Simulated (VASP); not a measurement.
# CuI (F-43m) in VASP: a series of runs

The runs below take CuI through single point, relaxation of cell and atoms, with BLYP+D3(BJ).

Program: VASP 6.6.1. These are calculated values, not measurements. Logs are shortened: lines on timing, memory, paths and dates and some standing lists are left out, and cuts for length are marked.

## (1) Starting point

It takes space group F-43m (No. 216, cubic). The conventional cell has a = 5.979 Å, b = 5.979 Å, c = 5.979 Å, α = 90.00°, β = 90.00°, γ = 90.00°. Cu (site symmetry -43m) is surrounded by 4 I at 2.59 Å. I (site symmetry -43m) has 4 Cu at 2.59 Å as nearest neighbours.

## (2) Single point, BLYP+D3(BJ)

File INCAR:

```
SYSTEM = CuI
  PREC = Accurate
  ENCUT = 520
  EDIFF = 1E-6
  ISMEAR = 0
  SIGMA = 0.02
  LREAL = .FALSE.
  LASPH = .TRUE.
  NELM = 80
  ALGO = Normal
  ISIF = 2
  LWAVE = .FALSE.
  LCHARG = .TRUE.
  GGA = B5
  ALDAX = 1.0
  AGGAX = 1.0
  AGGAC = 1.0
  ALDAC = 0.0
  IVDW = 12
  VDW_S6 = 1.0
  VDW_S8 = 2.6996
  VDW_A1 = 0.4298
  VDW_A2 = 4.2359
  LELF = .TRUE.
  LVHAR = .TRUE.
  NBANDS = 16
```

File KPOINTS:

```
Automatic mesh
0
G
  8 8 8
  0 0 0
```

File POSCAR:

```
CuI
1.0
    0.0000000000      2.9894375867      2.9894375867
    2.9894375867      0.0000000000      2.9894375867
    2.9894375867      2.9894375867      0.0000000000
Cu I
1 1
Direct
    0.2500000000      0.2500000000      0.2500000000
    0.0000000000      0.0000000000      0.0000000000
```

Potentials or basis: VASP PAW PBE potentials, release 64 (Cu, I).

Run with:

```console
$ cat potpaw_PBE.64/Cu/POTCAR potpaw_PBE.64/I/POTCAR > POTCAR
$ mpirun -np 1 vasp_std > vasp.out
```

OUTCAR:

```text
SYSTEM = CuI
   PREC = Accurate
   ENCUT = 520
   EDIFF = 1E-6
   ISMEAR = 0
   LREAL = .FALSE.
   LASPH = .TRUE.
   NELM = 80
   ISIF = 2
   GGA = B5
   IVDW = 12
 IVDW          = 12

 ion  position               nearest neighbor table
   1  0.250  0.250  0.250-   2 2.59   2 2.59   2 2.59   2 2.59
   2  0.000  0.000  0.000-   1 2.59   1 2.59   1 2.59   1 2.59

  LATTYP: Found a face centered cubic cell.
 ALAT       =     5.9788751734

  Lattice vectors:

 A1 = (   0.0000000000,   2.9894375867,   2.9894375867)
 A2 = (   2.9894375867,   0.0000000000,   2.9894375867)
 A3 = (   2.9894375867,   2.9894375867,   0.0000000000)

Analysis of symmetry for initial positions (statically):
=====================================================================
 Subroutine PRICEL returns:
 Original cell was already a primitive cell.

 Routine SETGRP: Setting up the symmetry group for a
 face centered cubic supercell.

 Subroutine GETGRP returns: Found 24 space group operations
 (whereof 24 operations were pure point group operations)
 out of a pool of 48 trial point group operations.

The static configuration has the point symmetry T_d .

Analysis of symmetry for dynamics (positions and initial velocities):
=====================================================================
 Subroutine PRICEL returns:
 Original cell was already a primitive cell.

 Routine SETGRP: Setting up the symmetry group for a
 face centered cubic supercell.

 Subroutine GETGRP returns: Found 24 space group operations
 (whereof 24 operations were pure point group operations)
 out of a pool of 48 trial point group operations.

The dynamic configuration has the point symmetry T_d .

 Subroutine INISYM returns: Found 24 space group operations
 (whereof 24 operations are pure point group operations),
 and found     1 'primitive' translations

----------------------------------------------------------------------------------------

                                     Primitive cell

  volume of cell :      53.4316

  direct lattice vectors                    reciprocal lattice vectors
     0.000000000  2.989437587  2.989437587    -0.167255541  0.167255541  0.167255541
     2.989437587  0.000000000  2.989437587     0.167255541 -0.167255541  0.167255541
     2.989437587  2.989437587  0.000000000     0.167255541  0.167255541 -0.167255541

  length of vectors
     4.227703179  4.227703179  4.227703179     0.289695094  0.289695094  0.289695094

  position of ions in fractional coordinates (direct lattice)
     0.250000000  0.250000000  0.250000000
[... 79 lines left out ...]
   LREAL  =      F    real-space projection
   EDIFFG = 0.1E-04   stopping-criterion for IOM
   NSW    =      0    number of steps for IOM
   IBRION =     -1    ionic relax: 0-MD 1-quasi-New 2-CG
   NFREE  =      0    steps in history (QN), initial steepest desc. (CG)
   ISIF   =      2    stress and relaxation
   ISYM   =      2    0-nonsym 1-usesym 2-fastsym
   POTIM  = 0.5000    time-step for ionic-motion
   TEBEG  =    0.0;   TEEND  =   0.0 temperature during run
   PSTRESS=    0.0 pullay stress
   NELECT =      18.0000    total number of electrons
   NUPDOWN=      -1.0000    fix difference up-down
   EMIN   =  10.00;   EMAX   =-10.00  energy-range for DOS
   EFERMI =   0.00;   METHOD = LEGACY
   ISMEAR =     0;   SIGMA  =   0.02  broadening in eV -4-tet -1-fermi 0-gaus
   EFERMI_NEDOS =   21; number of points for ismear=-14 and -15
   IALGO  =     38    algorithm
   IMIX   =      4    mixing-type and parameters
     AMIX     =   0.40;   BMIX     =  1.00
     AMIX_MAG =   1.60;   BMIX_MAG =  1.00
  volume/ion in A,a.u.               =      26.72       180.29
  Fermi-wavevector in a.u.,A,eV,Ry     =   1.139111  2.152608 17.654575  1.297575
  Thomas-Fermi vector in A             =   2.275815
   LORBIT       =      0    0 simple, 1 ext, 2 COOP (PROOUT), +10 PAW based schemes
   GGA     = B5    functional components
   LHFCALC =     F    Hartree Fock is set to
   AEXX    =    0.0000 exact exchange contribution
   IVDW    =    12    specifies the selected vdW correction
   LEPSILON=     F    determine dielectric tensor
   LRPA    =     F    only Hartree local field effects (RPA)
 non-spin polarized calculation
 Gauss-broadening in eV      SIGMA  =   0.02
  energy-cutoff  :      520.00
  volume of cell :       53.43
 maximum number of plane-waves:      1459
   NGX = 15   NGY = 15   NGZ = 15

 number of electron      18.0000006 magnetization

 Free energy of the ion-electron system (eV)
  ---------------------------------------------------
  ext. energy  EPLUGINS =         0.00000000
  ---------------------------------------------------
  free energy    TOTEN  =        -4.52813222 eV

  energy without entropy =       -4.52813222  energy(sigma->0) =       -4.52813222

 E-fermi :   5.3726     XC(G=0):  -8.6079

 val. band max:        5.2589287596   @ k =   0.0000   0.0000   0.0000
 cond. band min:       6.6034853440   @ k =   0.0000   0.0000   0.0000
 fundamental gap:      1.3445565844
 Fermi energy:         5.3726459652

 k-point     1 :       0.0000    0.0000    0.0000
  band No.  band energies     occupation
      1      -8.9222      2.00000
      2       1.4553      2.00000
      3       1.4553      2.00000
      4       1.4553      2.00000
      5       3.2052      2.00000
      6       3.2052      2.00000
[... 433 lines left out ...]
      3       0.9438      2.00000
      4       1.4656      2.00000
      5       3.1380      2.00000
      6       3.2175      2.00000
[... 8 lines left out ...]
     15      16.2995      0.00000
     16      16.8424      0.00000

 [... further k-points ...]

------------------------ aborting loop because EDIFF is reached ----------------------------------------

 Edisp (eV)   -1.62791

 E8    (eV) :    -1.1990

  FORCE on cell =-STRESS in cart. coord.  units (eV):
  Direction    XX          YY          ZZ          XY          YZ          ZX
  --------------------------------------------------------------------------------------
  -------------------------------------------------------------------------------------
  Total       0.10487     0.10487     0.10487     0.00000     0.00000     0.00000
  in kB       3.14463     3.14463     3.14463     0.00000     0.00000     0.00000
  external pressure =        3.14 kB  Pullay stress =        0.00 kB

 VOLUME and BASIS-vectors are now :
 -----------------------------------------------------------------------------
  energy-cutoff  :      520.00
  volume of cell :       53.43
      direct lattice vectors                 reciprocal lattice vectors
     0.000000000  2.989437587  2.989437587    -0.167255541  0.167255541  0.167255541
     2.989437587  0.000000000  2.989437587     0.167255541 -0.167255541  0.167255541
     2.989437587  2.989437587  0.000000000     0.167255541  0.167255541 -0.167255541

 POSITION                                       TOTAL-FORCE (eV/Angst)
 -----------------------------------------------------------------------------------
      1.49472      1.49472      1.49472         0.000000     -0.000000     -0.000000
      0.00000      0.00000      0.00000        -0.000000      0.000000      0.000000
 -----------------------------------------------------------------------------------
    total drift:                               -0.000002     -0.000002     -0.000002

  FREE ENERGIE OF THE ION-ELECTRON SYSTEM (eV)
  ---------------------------------------------------
  free  energy   TOTEN  =        -6.1560435515 eV

  energy  without entropy=       -6.1560435515  energy(sigma->0) =       -6.15604355
```

OSZICAR:

```text
N       E                     dE             d eps       ncg     rms          rms(c)
DAV:   1     0.957974984035E+02    0.95797E+02   -0.76664E+03   928   0.121E+03
DAV:   2     0.155084183904E+01   -0.94247E+02   -0.85731E+02   968   0.232E+02
DAV:   3    -0.459030530881E+01   -0.61411E+01   -0.60553E+01  1256   0.627E+01
DAV:   4    -0.475315451924E+01   -0.16285E+00   -0.16279E+00  1112   0.956E+00
DAV:   5    -0.476213850115E+01   -0.89840E-02   -0.89837E-02  1368   0.259E+00    0.537E+00
DAV:   6    -0.466365860022E+01    0.98480E-01   -0.26214E+00   968   0.449E+01    0.332E+00
DAV:   7    -0.453125931290E+01    0.13240E+00   -0.60940E-01  1040   0.260E+01    0.173E+00
DAV:   8    -0.453001394474E+01    0.12454E-02   -0.29474E-02  1464   0.214E+00    0.376E-01
DAV:   9    -0.452801803154E+01    0.19959E-02   -0.76565E-03  1112   0.264E+00    0.112E-01
DAV:  10    -0.452813820267E+01   -0.12017E-03   -0.47752E-04  1128   0.153E-01    0.258E-02
DAV:  11    -0.452813252452E+01    0.56782E-05   -0.63967E-05  1224   0.231E-01    0.147E-02
DAV:  12    -0.452813221629E+01    0.30823E-06   -0.37670E-06  1232   0.333E-02
   1 F= -.61560436E+01 E0= -.61560436E+01  d E =-.602314E-18
```

Wall time 24 s (1 thread of AMD EPYC 7R13 (Zen 3), shared host); peak memory 0.16 GiB.

Results:

| Property | Result |
| --- | --- |
| Free energy | -6.1560 eV |
| Pressure | 0.3 GPa |
| Band gap on the k mesh | 1.34 eV, direct |
| Dispersion energy per atom | -0.814 eV |

Levels at points of the mesh, in eV from the valence-band top:
| k point | band 6 | band 7 | band 8 | band 9 | band 10 | band 11 | band 12 | band 13 |
| --- | --- | --- | --- | --- | --- | --- | --- | --- |
| (0.00, 0.00, 0.00) | -2.05 | 0.00 | 0.00 | 0.00 | 1.34 | 4.94 | 4.94 | 4.94 |
| (0.50, 0.00, 0.00) | -2.02 | -1.98 | -0.78 | -0.78 | 2.27 | 5.50 | 5.50 | 7.70 |
| (0.50, 0.50, 0.00) | -1.98 | -1.96 | -1.66 | -1.66 | 2.81 | 2.96 | 9.60 | 10.04 |

Caveat: the PAW data sets were made with another functional, which shifts forces and pressure a little; spin-orbit coupling is left out, which moves the levels of the heavy elements.

## (3) Relaxation of cell and atoms, BLYP+D3(BJ)

This run uses another cell than the first one, of 27.43 Å³/atom, 1.027 times its volume.

File INCAR:

```
PREC = Accurate
ENCUT = 600
EDIFF = 1E-7
ISMEAR = 0
SIGMA = 0.02
LREAL = False
LASPH = True
NELM = 80
ALGO = Normal
ISIF = 3
LWAVE = False
LCHARG = False
GGA = B5
ALDAX = 1.0
AGGAX = 1.0
AGGAC = 1.0
ALDAC = 0.0
IVDW = 12
VDW_S6 = 1.0
VDW_S8 = 2.6996
VDW_A1 = 0.4298
VDW_A2 = 4.2359
IBRION = 2
NSW = 80
EDIFFG = -0.005
```

File KPOINTS:

```
regular mesh
0
Gamma
  8 8 8
```

File POSCAR:

```
CuI
1.0
    0.0000000000      3.0160000000      3.0160000000
    3.0160000000      0.0000000000      3.0160000000
    3.0160000000      3.0160000000      0.0000000000
Cu I
1 1
Direct
    0.2500000000      0.2500000000      0.2500000000
    0.0000000000      0.0000000000      0.0000000000
```

Potentials or basis: VASP PAW PBE potentials, release 64 (Cu, I).

Run with:

```console
$ cat potpaw_PBE.64/Cu/POTCAR potpaw_PBE.64/I/POTCAR > POTCAR
$ mpirun -np 1 vasp_std > vasp.out
```

OUTCAR:

```text
PREC = Accurate
   ENCUT = 600
   EDIFF = 1E-7
   ISMEAR = 0
   LREAL = False
   LASPH = True
   NELM = 80
   ISIF = 3
   GGA = B5
   IVDW = 12
   IBRION = 2
   NSW = 80
   EDIFFG = -0.005
 IVDW          = 12

 ion  position               nearest neighbor table
   1  0.250  0.250  0.250-   2 2.61   2 2.61   2 2.61   2 2.61
   2  0.000  0.000  0.000-   1 2.61   1 2.61   1 2.61   1 2.61

  LATTYP: Found a face centered cubic cell.
 ALAT       =     6.0320000000

  Lattice vectors:

 A1 = (   0.0000000000,   3.0160000000,   3.0160000000)
 A2 = (   3.0160000000,   0.0000000000,   3.0160000000)
 A3 = (   3.0160000000,   3.0160000000,   0.0000000000)

Analysis of symmetry for initial positions (statically):
=====================================================================
 Subroutine PRICEL returns:
 Original cell was already a primitive cell.

 Routine SETGRP: Setting up the symmetry group for a
 face centered cubic supercell.

 Subroutine GETGRP returns: Found 24 space group operations
 (whereof 24 operations were pure point group operations)
 out of a pool of 48 trial point group operations.

The static configuration has the point symmetry T_d .

Analysis of symmetry for dynamics (positions and initial velocities):
=====================================================================
 Subroutine PRICEL returns:
 Original cell was already a primitive cell.
[... 156 lines left out ...]
  ---------------------------------------------------
  free energy    TOTEN  =        -4.57440910 eV

  energy without entropy =       -4.57440910  energy(sigma->0) =       -4.57440910

------------------------ aborting loop because EDIFF is reached ----------------------------------------

 Edisp (eV)   -1.57774

 E8    (eV) :    -1.1612
[... 71 lines left out ...]
--------------------------------------- Ionic step        3  -------------------------------------------

 number of electron      17.9999992 magnetization

 Free energy of the ion-electron system (eV)
  ---------------------------------------------------
  ext. energy  EPLUGINS =         0.00000000
  ---------------------------------------------------
  free energy    TOTEN  =        -4.53322381 eV

  energy without entropy =       -4.53322381  energy(sigma->0) =       -4.53322381

 E-fermi :   5.3877     XC(G=0):  -8.5969

 val. band max:        5.2311312228   @ k =   0.0000   0.0000   0.0000
 cond. band min:       6.5676420765   @ k =   0.0000   0.0000   0.0000
 fundamental gap:      1.3365108538
 Fermi energy:         5.3877164543

 k-point     1 :       0.0000    0.0000    0.0000
  band No.  band energies     occupation
      1      -8.9373      2.00000
      2       1.4393      2.00000
      3       1.4393      2.00000
      4       1.4393      2.00000
      5       3.1892      2.00000
      6       3.1892      2.00000
      7       5.2311      2.00000
      8       5.2311      2.00000
      9       5.2311      2.00000
     10       6.5676      0.00000
     11      10.1743      0.00000
     12      10.1743      0.00000
     13      10.1743      0.00000
[... 354 lines left out ...]
  band No.  band energies     occupation
      1      -8.2332      2.00000
      2      -0.2328      2.00000
      3       0.9278      2.00000
      4       1.4483      2.00000
      5       3.1223      2.00000
      6       3.2014      2.00000
      7       3.3246      2.00000
      8       3.7986      2.00000
      9       4.1281      2.00000
     10       8.8586      0.00000
     11      10.0258      0.00000
     12      11.6035      0.00000
     13      12.8928      0.00000

 [... further k-points ...]

------------------------ aborting loop because EDIFF is reached ----------------------------------------

 Edisp (eV)   -1.62318

 E8    (eV) :    -1.1955
[... 25 lines left out ...]
  FREE ENERGIE OF THE ION-ELECTRON SYSTEM (eV)
  ---------------------------------------------------
  free  energy   TOTEN  =        -6.1564081846 eV

  energy  without entropy=       -6.1564081846  energy(sigma->0) =       -6.15640818

 reached required accuracy - stopping structural energy minimisation
```

CONTCAR:

```text
CuI
   1.00000000000000
     0.0000000000000000    2.9919038850694433    2.9919038850694433
     2.9919038850694433    0.0000000000000000    2.9919038850694433
     2.9919038850694433    2.9919038850694433    0.0000000000000000
  Cu              I
     1     1
Direct
     0.2500000000000000    0.2500000000000000    0.2500000000000000
     0.0000000000000000    0.0000000000000000    0.0000000000000000

  0.00000000E+00  0.00000000E+00  0.00000000E+00
  0.00000000E+00  0.00000000E+00  0.00000000E+00
```

It took 1.7 min on 1 thread of AMD EPYC 7R13 (Zen 3), shared host; peak memory 0.2 GiB.

Results:

```yaml
Free_energy: -6.1564 eV
Relaxed_volume: 26.78 Å³/atom
Relaxed_cell: a = 4.231 Å, b = 4.231 Å, c = 4.231 Å, α = 60.00°, β = 60.00°, γ = 60.00°
Space_group_after_relaxing_to_0.05_Å: F-43m (No. 216)
Energy_gained_by_relaxing: 2.1 meV/atom
Ionic_steps: 3
Pressure_after_relaxing: 0.0 GPa
Band_gap_on_the_k_mesh: 1.34 eV, direct
Dispersion_energy_per_atom: -0.812 eV
```

Step by step:
```csv
step,energy change (eV),largest force (eV/Å),pressure (GPa),volume (Å³)
1,0.0000,0.0000,-1.06,54.87
2,-0.0042,0.0000,0.09,53.45
3,-0.0043,0.0000,0.01,53.56
```

Final structure:
```yaml
crystal:
  lattice:
    - [0.00000, 2.99190, 2.99190]
    - [2.99190, 0.00000, 2.99190]
    - [2.99190, 2.99190, 0.00000]
  atoms:
    - { symbol: Cu, position: [0.25000, 0.25000, 0.25000] }
    - { symbol: I, position: [0.00000, 0.00000, 0.00000] }
```

Caveat: the PAW data sets were made with another functional, which shifts forces and pressure a little; spin-orbit coupling is left out, which moves the levels of the heavy elements. Expect the measured gap to be larger: semilocal functionals such as BLYP lack the derivative discontinuity.
